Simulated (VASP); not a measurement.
## CoRh2O4: pressure against volume, fitted and tested on a withheld row

System: CoRh2O4, 2 Co, 4 Rh and 8 O in the cell, space group Fd-3m. From the study “CoRh2O4: structure and properties in VASP”.

Method: r2SCAN, spin-polarised from a ferromagnetic start; plane waves and PAW (Co, Rh_pv, O) (VASP 6.6.1). Settings shared by all rows: PAW datasets (Co, Rh_pv, O), PAW release PBE 64, 6×6×6 k-mesh, ENCUT 520 eV, ISMEAR 0, SIGMA 0.05 eV, starting moments on Co, O and Rh, summing to 5.816 μB. The run is spin-polarised, with a total moment of 6.00 μB a cell. Semilocal functionals usually underestimate gaps. Spin-orbit coupling is left out; it would split some degenerate bands. Only the typed magnetic starts were tried, so the magnetic ground state may differ and with it the other results. Only ferromagnetic starts were used, while the crystal orders antiferromagnetically, so what depends on the order belongs to another state. No search among competing phases was made, and a listed structure need not be the one stable at ambient conditions. All values are for a static lattice at zero temperature.

Each row is one run; the cell is scaled evenly and the fractional positions agree within 0.0002.

The table, with one value held back:

| volume (Å³/atom) | pressure (GPa) |
| --- | --- |
| 10.333 | ? |
| 10.553 | 10.13 |
| 10.773 | 4.73 |
| 10.992 | 0.00 |
| 11.212 | -4.28 |
| 11.432 | -8.10 |
| 11.652 | -11.52 |

Q: What pressure should the row at volume = 10.333 Å³/atom hold? Fit a suitable law to the other rows.

**Law.** The bulk modulus is B = −dP/d ln V, and it changes with volume, so the pressure is fitted as a parabola in u = ln(V/10.992). In symbols, P = c0 + c1 u + c2 u², with pressure in GPa.

**Fit.** Least squares on 6 rows gives c0 = 5.8965e-4, c1 = -227.05 and c2 = 511.293.

| volume (Å³/atom) | u | computed | fit | computed − fit |
| --- | --- | --- | --- | --- |
| 10.553 | -0.040758 | 10.13 | 10.104 | 0.026 |
| 10.773 | -0.020125 | 4.73 | 4.777 | -0.047 |
| 10.992 | 0 | 0.00 | 0.001 | -0.001 |
| 11.212 | 0.019817 | -4.28 | -4.298 | 0.018 |
| 11.432 | 0.039249 | -8.10 | -8.123 | 0.023 |
| 11.652 | 0.05831 | -11.52 | -11.500 | -0.020 |

At V = 10.992, where u = 0, the slope gives B = −dP/d ln V = 227 GPa. The fit crosses zero pressure at u = 2.6e-6, V = 10.99 Å³/atom.

**Prediction.** At volume = 10.333 Å³/atom, u = -0.061825, so the law predicts 15.992 GPa. The computed value is 16.15 GPa, 0.158 above the prediction (1.0 % of it). The row lies beyond the fitted rows, so this is an extrapolation. The miss is 6 times the rms residual of the fit, 0.026.

Measured cost of this study's runs, whether or not they are used above (VASP, SCF, r2SCAN, spin-polarised, CoRh2O4, 14 atoms, k-mesh 6×6×6, cutoff 520 eV): 7 runs, 4.2 to 5.7 min each, on 8 MPI ranks of Intel Xeon 6975P-C (Granite Rapids), shared host.

[Hosts, paths, dates, database ids (printed as entryN), source tags and the programs' standing remarks are cut or masked in the printed files.]

[A measured line is paired with the nearest computed mode of its activity, which favours agreement.]

[In band tables of VASP the shares of atoms and orbitals are scaled to a sum of 1 inside the atoms' spheres.]
